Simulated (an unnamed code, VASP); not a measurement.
# InSe: VASP beside the unnamed code, part 2 of 2

Wanted: the spread between two codes on one cell, functional and k mesh. Of the first pair: The structure shown is the start of the unnamed-code relaxation below; VASP solves that cell, so the two are compared at the walk's first step.

VASP 6.6.1 and the unnamed code.

So far: Starting point; the unnamed code: relaxation, PBE; VASP: single point, PBE, start cell, pair 1.

### 3. VASP: single point, PBE, start cell, pair 1 (continued)

Level of this step: PBE; plane waves and PAW (In_d, Se) (VASP).

Numbers of over 12 decimals in the logs are rounded to 6 here.

From OUTCAR (step 3):

```text
ion  position               nearest neighbor table
   1  0.667  0.333  0.269-   4 2.64   4 2.64   4 2.64   2 2.82
   2  0.667  0.333  0.350-   3 2.64   3 2.64   3 2.64   1 2.82
   3  0.000  0.000  0.387-   2 2.64   2 2.64   2 2.64
   4  0.000  0.000  0.232-   1 2.64   1 2.64   1 2.64

  LATTYP: Found a hexagonal cell.
 ALAT       =     4.0000000000
 C/A-ratio  =     8.6288560000

 Subroutine GETGRP returns: Found 12 space group operations
 (whereof  6 operations were pure point group operations)

The static configuration has the point symmetry C_3v.
 The point group associated with its full space group is D_3h.

 Found      8 irreducible k-points:

   k-points           NKPTS =      8   k-points in BZ     NKDIM =      8   number of bands    NBANDS=     25

   dimension x,y,z NGX =    28 NGY =   28 NGZ =  240
   dimension x,y,z NGXF=    56 NGYF=   56 NGZF=  480

   ENCUT  =  400.0 eV  29.40 Ry    5.42 a.u.   6.52  6.52 56.29*2*pi/ulx,y,z

   NELECT =      38.0000    total number of electrons

 k-points in reciprocal lattice and weights: Automatic mesh
   0.00000000  0.00000000  0.00000000       0.020
   0.14285714  0.00000000  0.00000000       0.122
   0.28571429  0.00000000  0.00000000       0.122
   0.42857143  0.00000000  0.00000000       0.122
   0.14285714  0.14285714  0.00000000       0.122
   0.28571429  0.14285714  0.00000000       0.245
   0.42857143  0.14285714  0.00000000       0.122
   0.28571429  0.28571429  0.00000000       0.122

 dipolmoment           0.000000      0.000000      0.000005 electrons x Angstroem

 average (electrostatic) potential at core
       1-104.1721       2-104.1721       3 -61.0754       4 -61.0755

 E-fermi :  -2.7959

 k-point     1 :       0.0000    0.0000    0.0000
  band No.  band energies     occupation
    ...
     15      -4.1746      2.00000
     16      -4.1746      2.00000
     17      -4.1023      2.00000
     18      -4.1023      2.00000
     19      -3.7457      2.00000
     20      -2.0370      0.00000
     21      -0.8323      0.00000
     22       1.4603      0.00000
     23       1.4603      0.00000
     24       1.8639      0.00000
    ...

 k-point     2 :       0.1429    0.0000    0.0000
  band No.  band energies     occupation
    ...
     15      -5.1635      2.00000
     16      -4.9960      2.00000
     17      -4.4175      2.00000
     18      -4.3192      2.00000
     19      -3.6654      2.00000
     20      -1.2324      0.00000
     21      -0.0904      0.00000
     22       0.7279      0.00000
     23       1.6496      0.00000
     24       1.7500      0.00000
    ...

 k-point     3 :       0.2857    0.0000    0.0000
  band No.  band energies     occupation
    ...
     15      -6.2569      2.00000
     16      -5.4854      2.00000
     17      -4.8853      2.00000
     18      -4.7424      2.00000
     19      -3.8191      2.00000
     20      -0.9395      0.00000
     21      -0.8911      0.00000
     22       1.0144      0.00000
     23       1.2641      0.00000
     24       1.7917      0.00000
    ...

  Total        2.0101493      2.0101498      0.9309955      0.0000000     -0.0000000      0.0000000
  in kB        6.7340298      6.7340313      3.1188485      0.0000000     -0.0000000      0.0000000
  external PRESSURE =       5.5289698 kB  Pullay stress =       0.0000000 kB

  energy-cutoff  :      400.00
  volume of cell :      478.26
      direct lattice vectors                 reciprocal lattice vectors
     4.000000000  0.000000000  0.000000000     0.250000000  0.144337551  0.000000000
    -2.000000000  3.464102000  0.000000000     0.000000000  0.288675103  0.000000000
     0.000000000  0.000000000 34.515424000     0.000000000  0.000000000  0.028972554

 POSITION                                       TOTAL-FORCE (eV/Angst)
 -----------------------------------------------------------------------------------
      2.00000      1.15470      9.27022        -0.000000     -0.000000      0.332185
      2.00000      1.15470     12.08749         0.000000     -0.000000     -0.332185
      0.00000      0.00000     13.35771         0.000000      0.000000      0.357467
      0.00000      0.00000      8.00000         0.000000      0.000000     -0.357467
 -----------------------------------------------------------------------------------
    total drift:                                0.000000     -0.000243      0.000087

  FREE ENERGIE OF THE ION-ELECTRON SYSTEM (eV)
  ---------------------------------------------------
  free  energy   TOTEN  =       -14.1715293273 eV

  energy  without entropy=      -14.1715293091  energy(sigma->0) =      -14.17152932

 vacuum level on the upper side and lower side of the slab         2.270         2.270

 total charge
# of ion       s       p       d       tot
------------------------------------------
    1        0.856   0.671   9.886  11.413
    2        0.856   0.671   9.886  11.413
    3        1.470   2.348   0.022   3.840
    4        1.470   2.348   0.022   3.840
--------------------------------------------------
tot          4.652   6.039  19.816  30.507

[... 3 further parts left out ...]
```

### 4. Differences

Known differences besides the potentials themselves: the unnamed code cuts the interaction across the vacuum, VASP repeats the sheet with a dipole correction (LDIPOL); the data sets hold 58 valence electrons in the unnamed code (on its default PAW (the set named soft_2) files) and 38 in VASP; the cutoff is 420 eV in the unnamed code and 400 eV in VASP. Total energies have different zeros and are not compared.

Forces (eV/Å; atoms numbered as in POSCAR):

```csv
atom,"unnamed code x, y, z","VASP x, y, z"
In1,"0.000, 0.000, 0.317","0.000, 0.000, 0.332"
In2,"0.000, 0.000, -0.317","0.000, 0.000, -0.332"
Se3,"0.000, 0.000, 0.341","0.000, 0.000, 0.357"
Se4,"0.000, 0.000, -0.341","0.000, 0.000, -0.357"
```

The forces differ by 9.0 meV/Å r.m.s., which is 4.5 % of the r.m.s. force of 0.199 eV/Å (both taken over all components). Where the cell holds vacuum, a pressure given here is an average over it and none of the material.

### 5. The unnamed code: relaxation, PBE

This run makes the geometry at which the two programs are then compared.

The structure compared here is the end of the unnamed-code relaxation.

This is the run of step 2 again, met here at its other cell.

### 6. VASP: single point, PBE, relaxed cell, pair 2

The same cell, functional, mesh and smearing now go to VASP, with its own data sets.

Input file INCAR:

```
SYSTEM = InSe
PREC = Accurate
ENCUT = 400
EDIFF = 1E-06
NELM = 120
ISMEAR = -1
SIGMA = 0.05
LREAL = .FALSE.
ALGO = Normal
GGA = PE
NBANDS = 25
LORBIT = 11
LWAVE = .FALSE.
LCHARG = .FALSE.
ISIF = 2
LDIPOL = .TRUE.
IDIPOL = 3
DIPOL = 0.5 0.5 0.309
LVHAR = .TRUE.
LASPH = .TRUE.
GGA_COMPAT = .FALSE.
EFERMI = MIDGAP
NELMDL = -8
```

Input file POSCAR:

```
InSe
1.0
    4.0844607086      0.0000000000      0.0000000000
   -2.0422303543      3.5372467344      0.0000000000
    0.0000000000      0.0000000000     34.5154238202
In Se
2 2
Direct
    0.6666666667      0.3333333333      0.2684747596
    0.6666666667      0.3333333333      0.3503127167
    0.0000000000      0.0000000000      0.3872425391
    0.0000000000      0.0000000000      0.2315449372
```

Input file KPOINTS:

```
Automatic mesh
0
Gamma
7 7 1
0 0 0
```

The projector-augmented-wave data sets are In_d and Se (PBE family, release 64).

Run with:

```console
mpirun -np 1 vasp_std
```

The program printed:

```text
[... set-up lines as in an earlier step ...]
 entering main loop
       N       E                     dE             d eps       ncg     rms          rms(c)
DAV:   1     0.271837271392E+03    0.27184E+03   -0.13205E+04   480   0.940E+02
DAV:   2     0.161447104456E+02   -0.25569E+03   -0.25287E+03   480   0.270E+02
DAV:   3    -0.136434090765E+02   -0.29788E+02   -0.29613E+02   518   0.112E+02
DAV:   4    -0.146540023374E+02   -0.10106E+01   -0.10087E+01   477   0.265E+01
[...]
DAV:  23    -0.142160532707E+02   -0.15619E-05   -0.54945E-08   330   0.976E-04    0.152E-04
DAV:  24    -0.142160546774E+02   -0.14067E-05   -0.30516E-08   320   0.916E-04    0.138E-04
DAV:  25    -0.142160551119E+02   -0.43452E-06   -0.62021E-09   268   0.607E-04
   1 F= -.14216055E+02 E0= -.14216055E+02  d E =-.162542E-06
```

From OUTCAR (step 6):

```text
  Total       -0.0036701     -0.0036701     -0.0082502      0.0000000      0.0000000     -0.0000000
  in kB       -0.0117916     -0.0117916     -0.0265072      0.0000000      0.0000000     -0.0000000
  external PRESSURE =      -0.0166968 kB  Pullay stress =       0.0000000 kB

 POSITION                                       TOTAL-FORCE (eV/Angst)
 -----------------------------------------------------------------------------------
      2.04223      1.17908      9.26652         0.000000     -0.000000      0.012236
      2.04223      1.17908     12.09119        -0.000000     -0.000000     -0.012236
      0.00000      0.00000     13.36584        -0.000000      0.000000      0.014005
      0.00000      0.00000      7.99187         0.000000      0.000000     -0.014005
 -----------------------------------------------------------------------------------
    total drift:                                0.000001     -0.000000      0.000061

  FREE ENERGIE OF THE ION-ELECTRON SYSTEM (eV)
  ---------------------------------------------------
  free  energy   TOTEN  =       -14.2160551119 eV

  energy  without entropy=      -14.2160549493  energy(sigma->0) =      -14.21605503

[... 1 part as in an earlier step ...]

[... 2 further parts left out ...]
[key lines of the parts left out:]
E-fermi :  -2.9947
```

### 7. Differences

What differs besides the data sets and the points named for the pairs above, as far as they apply: the data sets hold 58 valence electrons in the unnamed code (on its default PAW (the set named soft_2) files) and 38 in VASP. Total energies have different zeros and are not compared.

Compared:

```csv
quantity,unnamed code,VASP,difference
gap on the k mesh (eV),1.400,1.388,+0.012
```

The largest component of a force difference here is 14 meV/Å. A gap on the mesh is an upper bound, since the band edges may lie between its points. Where the cell holds vacuum, a pressure given here is an average over it and none of the material.

### 8. Summary of results

| Quantity | Value |
| --- | --- |
| r.m.s. force difference (single point, PBE, start cell, pair 1) | 9.0 meV/Å |
| difference in gap on the k mesh (single point, PBE, relaxed cell, pair 2) | 0.012 eV |
| r.m.s. force difference (single point, PBE, relaxed cell, pair 2) | 7.8 meV/Å |

What this shows: The r.m.s. force difference is 9.0 meV/Å (single point, PBE, start cell, pair 1), within the 12 meV/Å picked in this series as the mark of a large difference. The data sets hold unlike numbers of valence electrons (58 in the unnamed code and 38 in VASP), so part of the differences may come from the potentials. Such differences can come from data sets, numerical settings and the points named under the comparisons, not from the functional's error against experiment.

[Lines on the potential files, build, host, timing and source positions are cut from VASP's logs without a mark.]

[Logs are printed without paths, hosts, clocks, repeated set-up lines and the standing remarks that a program may print on its own settings, such as how far it seeks lower states.]

[Hosts, paths, dates, database ids (printed as entryN), source tags and the programs' standing remarks are cut or masked in the printed files.]

[VASP runs that did not converge can be left out without a line of their own.]
